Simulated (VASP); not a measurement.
# KRhO3 (Pm-3m) in VASP: notebook

The runs below take KRhO3 through single point, with PBEsol.

All numbers are computed with VASP 6.6.1; they aren't measurements. Logs are shortened: lines on timing, memory, paths and dates and some standing lists are left out, and cuts for length are marked.

## Step 1: The cell of the first run

Symmetry: Pm-3m, No. 221, cubic system. Conventional cell: a = 3.992 Å, b = 3.992 Å, c = 3.992 Å, α = 90.00°, β = 90.00°, γ = 90.00°. K (site symmetry m-3m) has 12 O at 2.82 Å and 8 Rh at 3.46 Å within 3.7 Å. Rh (site symmetry m-3m) has 6 O at 2.00 Å within 2.6 Å. Within 2.6 Å of O (site symmetry 4/mmm) lie 2 Rh at 2.00 Å.

## Step 2: Single point, PBEsol, collinear spin, ferromagnetic start

Contents of INCAR:

```
SYSTEM = KRhO3
PREC = Accurate ; ENCUT = 520
EDIFF = 1E-6 ; ISMEAR = 0
SIGMA = 0.1 ; LREAL = .FALSE.
LASPH = .TRUE. ; NELM = 150
ALGO = Normal ; ISIF = 2
LWAVE = .FALSE. ; LCHARG = .FALSE.
ISPIN = 2 ; MAGMOM = 0.01 0.89 0.33 0.33 0.33
LORBIT = 11 ; NUPDOWN = 2.0
LMAXMIX = 4 ; GGA = PS
NBANDS = 33
```

Contents of KPOINTS:

```
regular mesh
0
G
  10 10 10
  0 0 0
```

Contents of POSCAR:

```
KRhO3
1.0
    3.9915770000      0.0000000000      0.0000000000
    0.0000000000      3.9915770000      0.0000000000
    0.0000000000      0.0000000000      3.9915770000
K Rh O
1 1 3
Direct
    0.0000000000      0.0000000000      0.0000000000
    0.5000000000      0.5000000000      0.5000000000
    0.5000000000      0.5000000000      0.0000000000
    0.5000000000      0.0000000000      0.5000000000
    0.0000000000      0.5000000000      0.5000000000
```

Potentials or basis: VASP PAW PBE potentials, release 64 (K_sv, Rh_pv, O).

On the command line:

```console
cat potpaw_PBE.64/K_sv/POTCAR potpaw_PBE.64/Rh_pv/POTCAR potpaw_PBE.64/O/POTCAR > POTCAR
mpirun -np 1 vasp_std > vasp.out
```

OUTCAR:

```text
SYSTEM = KRhO3
   PREC = Accurate
   ENCUT = 520
   EDIFF = 1E-6
   ISMEAR = 0
   LREAL = .FALSE.
   LASPH = .TRUE.
   NELM = 150
   ISIF = 2
   ISPIN = 2
   LORBIT = 11
   NUPDOWN = 2.0
   GGA = PS

 ion  position               nearest neighbor table
   1  0.000  0.000  0.000-   3 2.82   4 2.82   5 2.82   4 2.82   5 2.82   3 2.82   5 2.82   5 2.82
                             3 2.82   4 2.82   4 2.82   3 2.82   2 3.46   2 3.46   2 3.46   2 3.46
   2  0.500  0.500  0.500-   3 2.00   4 2.00   5 2.00   3 2.00   4 2.00   5 2.00   1 3.46   1 3.46
                             1 3.46   1 3.46   1 3.46   1 3.46   1 3.46   1 3.46
   3  0.500  0.500  0.000-   2 2.00   2 2.00   1 2.82   1 2.82   1 2.82   1 2.82
   4  0.500  0.000  0.500-   2 2.00   2 2.00   1 2.82   1 2.82   1 2.82   1 2.82
   5  0.000  0.500  0.500-   2 2.00   2 2.00   1 2.82   1 2.82   1 2.82   1 2.82

  LATTYP: Found a simple cubic cell.
 ALAT       =     3.9915770000

  Lattice vectors:

 A1 = (   3.9915770000,   0.0000000000,   0.0000000000)
 A2 = (   0.0000000000,   3.9915770000,   0.0000000000)
 A3 = (   0.0000000000,   0.0000000000,   3.9915770000)

Analysis of symmetry for initial positions (statically):
=====================================================================
 Subroutine PRICEL returns:
 Original cell was already a primitive cell.

 Routine SETGRP: Setting up the symmetry group for a
 simple cubic supercell.

 Subroutine GETGRP returns: Found 48 space group operations
 (whereof 48 operations were pure point group operations)
 out of a pool of 48 trial point group operations.

The static configuration has the point symmetry O_h .

Analysis of symmetry for dynamics (positions and initial velocities):
=====================================================================
 Subroutine PRICEL returns:
 Original cell was already a primitive cell.

 Routine SETGRP: Setting up the symmetry group for a
 simple cubic supercell.

 Subroutine GETGRP returns: Found 48 space group operations
 (whereof 48 operations were pure point group operations)
 out of a pool of 48 trial point group operations.

The dynamic configuration has the point symmetry O_h .

Analysis of structural, dynamic, and magnetic symmetry:
=====================================================================
 Subroutine PRICEL returns:
 Original cell was already a primitive cell.

 Routine SETGRP: Setting up the symmetry group for a
 simple cubic supercell.

 Subroutine GETGRP returns: Found 48 space group operations
 (whereof 48 operations were pure point group operations)
[... 140 lines left out ...]
 Gauss-broadening in eV      SIGMA  =   0.10
  energy-cutoff  :      520.00
  volume of cell :       63.60
 maximum number of plane-waves:      1743
 NGX is ok and might be reduce to    30
   NGX = 15   NGY = 15   NGZ = 15

 number of electron      41.9999974 magnetization       2.0000018

 Free energy of the ion-electron system (eV)
  ---------------------------------------------------
  ext. energy  EPLUGINS =         0.00000000
  ---------------------------------------------------
  free energy    TOTEN  =       -29.13558281 eV

  energy without entropy =      -29.10904149  energy(sigma->0) =      -29.12231215

 E-fermi :   2.8683     XC(G=0): -11.1024

 val. band max:        2.8562479640   @ k =   0.3000   0.3000   0.2000
 cond. band min:       2.7826680361   @ k =   0.4000   0.4000   0.4000
 fundamental gap:     -0.0735799279
 Fermi energy:         2.7695131725

 spin component 1

 k-point     1 :       0.0000    0.0000    0.0000
  band No.  band energies     occupation
      1     -45.5976      1.00000
      2     -45.5976      1.00000
      3     -45.5976      1.00000
      4     -24.5660      1.00000
      5     -15.4289      1.00000
      6     -14.6329      1.00000
[... 853 lines left out ...]
     32      17.2360      0.00000
     33      18.4004      0.00000

 [... further k-points ...]

 spin component 2

 k-point     1 :       0.0000    0.0000    0.0000
  band No.  band energies     occupation
      1     -44.8010      1.00000
      2     -44.8010      1.00000
      3     -44.8010      1.00000
      4     -24.5557      1.00000
      5     -14.9593      1.00000
      6     -14.1244      1.00000
[... 853 lines left out ...]
     32      17.4453      0.00000
     33      18.6003      0.00000

 [... further k-points ...]

------------------------ aborting loop because EDIFF is reached ----------------------------------------

  FORCE on cell =-STRESS in cart. coord.  units (eV):
  Direction    XX          YY          ZZ          XY          YZ          ZX
  --------------------------------------------------------------------------------------
  -------------------------------------------------------------------------------------
  Total       -3.6498230     -3.6498230     -3.6498230      0.0000000     -0.0000000      0.0000000
  in kB      -91.9493896    -91.9493896    -91.9493896      0.0000000     -0.0000000      0.0000000
  external PRESSURE =     -91.9493896 kB  Pullay stress =       0.0000000 kB

 VOLUME and BASIS-vectors are now :
 -----------------------------------------------------------------------------
  energy-cutoff  :      520.00
  volume of cell :       63.60
      direct lattice vectors                 reciprocal lattice vectors
     3.991577000  0.000000000  0.000000000     0.250527548  0.000000000  0.000000000
     0.000000000  3.991577000  0.000000000     0.000000000  0.250527548  0.000000000
     0.000000000  0.000000000  3.991577000     0.000000000  0.000000000  0.250527548

 POSITION                                       TOTAL-FORCE (eV/Angst)
 -----------------------------------------------------------------------------------
      0.00000      0.00000      0.00000         0.000000      0.000000      0.000000
      1.99579      1.99579      1.99579         0.000000      0.000000      0.000000
      1.99579      1.99579      0.00000         0.000000      0.000000      0.000000
      1.99579      0.00000      1.99579         0.000000      0.000000      0.000000
      0.00000      1.99579      1.99579         0.000000      0.000000      0.000000
 -----------------------------------------------------------------------------------
    total drift:                                0.000000      0.000000     -0.000000

  FREE ENERGIE OF THE ION-ELECTRON SYSTEM (eV)
  ---------------------------------------------------
  free  energy   TOTEN  =       -29.1355828057 eV

  energy  without entropy=      -29.1090414884  energy(sigma->0) =      -29.12231215

 total charge

# of ion       s       p       d       tot
------------------------------------------
    1        1.958   5.577   0.043   7.577
    2        0.345   6.371   6.722  13.439
    3        1.565   3.337   0.000   4.903
    4        1.565   3.337   0.000   4.903
    5        1.565   3.337   0.000   4.903
--------------------------------------------------
tot          6.999  21.959   6.765  35.724

 magnetization (x)

# of ion       s       p       d       tot
------------------------------------------
    1        0.001   0.004   0.001   0.007
    2       -0.001  -0.001   0.943   0.942
    3        0.006   0.275   0.000   0.281
    4        0.006   0.275   0.000   0.281
    5        0.006   0.275   0.000   0.281
--------------------------------------------------
tot          0.018   0.828   0.945   1.791
```

It took 5.8 min on 1 thread of Intel Xeon 8259CL, shared host; peak memory 0.31 GiB.

Results:

* Free energy: -29.1356 eV
* Pressure: -9.2 GPa
* Net moment: 2.00 μB per cell
* Site moments: K +0.01; Rh +0.94; O +0.28 μB
* Valence electrons inside the program's atomic spheres: K 7.58; Rh 13.44; O 4.90

Caveat: the cell stands under tension; the PAW data sets were made with another functional, which shifts forces and pressure a little; the total moment is fixed, so each spin has its own Fermi level and the state may be an excited one.

## Step 3: Single point, PBEsol, collinear spin, ferromagnetic start

Contents of INCAR:

```
PREC     = Accurate       # precision mode
ENCUT    = 520            # plane-wave cutoff, eV
EDIFF    = 1E-7           # SCF threshold, eV
ISMEAR   = 0              # smearing method
SIGMA    = 0.1            # smearing width, eV
LREAL    = False          # projectors in reciprocal space
LASPH    = True           # aspherical terms in the spheres
NELM     = 150            # most SCF steps
ALGO     = Normal         # electronic algorithm
ISIF     = 2              # what is computed and relaxed
LWAVE    = False          # write WAVECAR
LCHARG   = False          # write CHGCAR
ISPIN    = 2              # spin polarisation
MAGMOM   = 0.01 1.42 0.47 0.47 0.47 # initial moments
LORBIT   = 11             # projections on sites
NUPDOWN  = 3.0            # fixed moment
LMAXMIX  = 4              # l up to which the mixer works
GGA      = PS             # functional
NBANDS   = 33             # bands
```

Contents of KPOINTS:

```
Automatic mesh
0
Gamma
  10 10 10
```

POSCAR is that of step 2.

Potentials or basis: VASP PAW PBE potentials, release 64 (K_sv, Rh_pv, O).

On the command line:

```console
cat potpaw_PBE.64/K_sv/POTCAR potpaw_PBE.64/Rh_pv/POTCAR potpaw_PBE.64/O/POTCAR > POTCAR
mpirun -np 1 vasp_std > vasp.out
```

OUTCAR:

```text
PREC = Accurate
   ENCUT = 520
   EDIFF = 1E-7
   ISMEAR = 0
   LREAL = False
   LASPH = True
   NELM = 150
   ISIF = 2
   ISPIN = 2
   LORBIT = 11
   NUPDOWN = 3.0
   GGA = PS

 ion  position               nearest neighbor table
   1  0.000  0.000  0.000-   3 2.82   4 2.82   5 2.82   4 2.82   5 2.82   3 2.82   5 2.82   5 2.82
                             3 2.82   4 2.82   4 2.82   3 2.82   2 3.46   2 3.46   2 3.46   2 3.46
   2  0.500  0.500  0.500-   3 2.00   4 2.00   5 2.00   3 2.00   4 2.00   5 2.00   1 3.46   1 3.46
                             1 3.46   1 3.46   1 3.46   1 3.46   1 3.46   1 3.46
   3  0.500  0.500  0.000-   2 2.00   2 2.00   1 2.82   1 2.82   1 2.82   1 2.82
   4  0.500  0.000  0.500-   2 2.00   2 2.00   1 2.82   1 2.82   1 2.82   1 2.82
   5  0.000  0.500  0.500-   2 2.00   2 2.00   1 2.82   1 2.82   1 2.82   1 2.82

  LATTYP: Found a simple cubic cell.
 ALAT       =     3.9915770000

  Lattice vectors:

 A1 = (   3.9915770000,   0.0000000000,   0.0000000000)
 A2 = (   0.0000000000,   3.9915770000,   0.0000000000)
[... 1945 lines left out ...]
  -------------------------------------------------------------------------------------
  Total       -2.4989848     -2.4989848     -2.4989848      0.0000000      0.0000000     -0.0000000
  in kB      -62.9565134    -62.9565134    -62.9565134      0.0000000      0.0000000     -0.0000000
  external PRESSURE =     -62.9565134 kB  Pullay stress =       0.0000000 kB

 VOLUME and BASIS-vectors are now :
 -----------------------------------------------------------------------------
  energy-cutoff  :      520.00
  volume of cell :       63.60
      direct lattice vectors                 reciprocal lattice vectors
     3.991577000  0.000000000  0.000000000     0.250527548  0.000000000  0.000000000
     0.000000000  3.991577000  0.000000000     0.000000000  0.250527548  0.000000000
     0.000000000  0.000000000  3.991577000     0.000000000  0.000000000  0.250527548

 POSITION                                       TOTAL-FORCE (eV/Angst)
 -----------------------------------------------------------------------------------
      0.00000      0.00000      0.00000         0.000000      0.000000      0.000000
      1.99579      1.99579      1.99579         0.000000      0.000000      0.000000
      1.99579      1.99579      0.00000         0.000000      0.000000      0.000000
      1.99579      0.00000      1.99579         0.000000      0.000000      0.000000
      0.00000      1.99579      1.99579         0.000000      0.000000      0.000000
 -----------------------------------------------------------------------------------
    total drift:                                0.000000      0.000000     -0.000000

  FREE ENERGIE OF THE ION-ELECTRON SYSTEM (eV)
  ---------------------------------------------------
  free  energy   TOTEN  =       -29.0558420540 eV

  energy  without entropy=      -29.0398634978  energy(sigma->0) =      -29.04785278

 total charge

# of ion       s       p       d       tot
------------------------------------------
    1        1.958   5.579   0.042   7.579
    2        0.352   6.374   6.726  13.451
    3        1.568   3.334   0.000   4.902
    4        1.568   3.334   0.000   4.902
    5        1.568   3.334   0.000   4.902
--------------------------------------------------
tot          7.013  21.955   6.768  35.736

 magnetization (x)

# of ion       s       p       d       tot
------------------------------------------
    1        0.001   0.006   0.001   0.008
    2        0.006   0.005   1.490   1.501
    3        0.014   0.385   0.000   0.399
    4        0.014   0.385   0.000   0.399
    5        0.014   0.385   0.000   0.399
--------------------------------------------------
tot          0.049   1.166   1.491   2.706
```

OSZICAR:

```text
N       E                     dE             d eps       ncg     rms          rms(c)
DAV:   1     0.390150926900E+03    0.39015E+03   -0.23695E+04  7392   0.130E+03
DAV:   2    -0.174007535322E+02   -0.40755E+03   -0.38877E+03  8438   0.390E+02
DAV:   3    -0.375464518681E+02   -0.20146E+02   -0.19947E+02  9104   0.871E+01
DAV:   4    -0.380439991482E+02   -0.49755E+00   -0.49687E+00 10549   0.113E+01
DAV:   5    -0.380485123663E+02   -0.45132E-02   -0.45126E-02  9112   0.105E+00    0.345E+01
DAV:   6    -0.333121515798E+02    0.47364E+01   -0.10226E+02  8457   0.518E+01    0.381E+01
DAV:   7    -0.291337086001E+02    0.41784E+01   -0.21360E+01  8333   0.337E+01    0.845E+00
DAV:   8    -0.290529505409E+02    0.80758E-01   -0.12276E+00  8310   0.687E+00    0.531E+00
DAV:   9    -0.290666058490E+02   -0.13655E-01   -0.47768E-02  9232   0.135E+00    0.252E+00
DAV:  10    -0.290578440686E+02    0.87618E-02   -0.15430E-02  8806   0.112E+00    0.108E+00
DAV:  11    -0.290558292465E+02    0.20148E-02   -0.61935E-03  8757   0.632E-01    0.333E-01
DAV:  12    -0.290558791135E+02   -0.49867E-04   -0.75346E-04  8916   0.207E-01    0.874E-02
DAV:  13    -0.290558364764E+02    0.42637E-04   -0.18727E-04  8848   0.104E-01    0.336E-02
DAV:  14    -0.290558414336E+02   -0.49572E-05   -0.27408E-05  9588   0.335E-02    0.211E-02
DAV:  15    -0.290558415153E+02   -0.81755E-07   -0.12323E-05  8449   0.304E-02    0.874E-03
DAV:  16    -0.290558420550E+02   -0.53965E-06   -0.64550E-07  8289   0.478E-03    0.495E-03
DAV:  17    -0.290558420540E+02    0.98134E-09   -0.43325E-07  7468   0.556E-03
   1 F= -.29055842E+02 E0= -.29047853E+02  d E =-.159786E-01  mag=     3.0000
```

stdout:

```text
POSCAR found type information on POSCAR K RhO
 POSCAR found :  3 types and       5 ions
 scaLAPACK will be used
 -----------------------------------------------------------------------------
|                                                                             |
|                                                                             |
|     You enforced a specific xc type in the INCAR file but a different       |
|     I HOPE YOU KNOW WHAT YOU ARE DOING!                                     |
|                                                                             |
 -----------------------------------------------------------------------------

 LDA part: xc-table for (Slater+PW92), standard interpolation
 POSCAR, INCAR and KPOINTS ok, starting setup
 FFT: planning ... GRIDC
 FFT: planning ... GRID_SOFT
 FFT: planning ... GRID
 WAVECAR not read
 entering main loop
```

It took 6.5 min on 1 thread of Intel Xeon 8259CL, shared host; peak memory 0.31 GiB.

What came out:

- Free energy: -29.0558 eV
- Pressure: -6.3 GPa
- Net moment: 3.00 μB per cell
- Site moments: K +0.01; Rh +1.50; O +0.40 μB
- Valence electrons inside the program's atomic spheres: K 7.58; Rh 13.45; O 4.90

Caveat: the cell stands under tension; the PAW data sets were made with another functional, which shifts forces and pressure a little; the total moment is fixed, so each spin has its own Fermi level and the state may be an excited one.

(Part 1 of 2 ends here.)
